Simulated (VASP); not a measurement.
Set up this calculation in VASP 6.6.1, as the native input.

| Quantity | Value |
| --- | --- |
| Task | single point |
| Functional | PBE |
| Potentials or basis | VASP PAW PBE potentials, release 64 (Nb_sv, Rh_pv) |
| Cutoff | 520 eV |
| k mesh | 2 × 3 × 3 |
| Occupations | gaussian, width 0.1 eV |
| Spin | no spin polarisation |
| Dipole correction | no |
| Further INCAR settings | LREAL = Auto; ALGO = Fast; EDIFF = 1e-07; NBANDS = 118 |

The structure of Nb7Rh8 (a cell with a defect) lies in POSCAR:

```
Nb7Rh8
1.0
    9.0259360000      0.0000000000      0.0000000000
    0.0000000000      5.6297020000      0.0000000000
    0.0000000000      0.0000000000      4.8111640000
Nb Rh
7 8
Direct
    0.1347113474      0.0000884594      1.1618660266
    0.1263174257      0.5000772687      0.2090753922
    0.3745490772      0.5002051618      0.7997723628
    0.6137782275      0.0000829529      0.1609791310
    0.8746319495      0.0002874042      0.7885353731
    0.6221138727      0.5000744267      0.2088712835
    0.8744005054      0.5002842069      0.8056364323
    0.1307336990      0.2464530094      0.6930173239
    0.3743250561      0.2449015951      0.3277930247
    0.1307023449      0.7539757877      0.6929474863
    0.3743232835      0.7552740802      0.3278187981
    0.6183058466      0.2463695236      0.6924898008
    0.8741949865      0.2445019292      0.3035234301
    0.6183350957      0.7540642471      0.6924137277
    0.8742001938      0.7557526135      0.3035512820
```

These files were run (other wordings do the same):

INCAR

```
SYSTEM = Nb7Rh8
PREC     = Accurate       ! precision mode
ENCUT    = 520            ! plane-wave cutoff, eV
EDIFF    = 1E-7           ! SCF threshold, eV
ISMEAR   = 0              ! smearing method
SIGMA    = 0.1            ! smearing width, eV
LREAL    = Auto         
LASPH    = .TRUE.         ! aspherical terms in the spheres
NELM     = 60             ! most SCF steps
ALGO     = Fast           ! electronic algorithm
ISIF     = 2              ! what is computed and relaxed
LWAVE    = .FALSE.        ! write WAVECAR
LCHARG   = .TRUE.         ! write CHGCAR
GGA      = PE             ! functional
LELF     = .TRUE.         ! ELF
LVHAR    = .TRUE.       
NBANDS   = 118            ! bands
```

KPOINTS

```
Automatic mesh
0
G
  2 3 3
  0 0 0
```

Potentials or basis: VASP PAW PBE potentials, release 64 (Nb_sv, Rh_pv).

Command:

```console
$ cat potpaw_PBE.64/Nb_sv/POTCAR potpaw_PBE.64/Rh_pv/POTCAR > POTCAR
$ mpirun -np 1 vasp_std > vasp.out
```

It gave:

```json
{
 "Pressure": "1.9 GPa",
 "Largest force": "0.010 eV/Å",
 "Band gap on the k mesh": "none (metal or under the smearing width)"
}
```

Caveat: the k mesh is coarse (spacing up to 0.44 Å⁻¹), so the values aren't converged.

Run time: 21 min on 1 thread of AMD EPYC 9R45 (Zen 5), with other jobs on the host, peak memory 0.39 GiB.
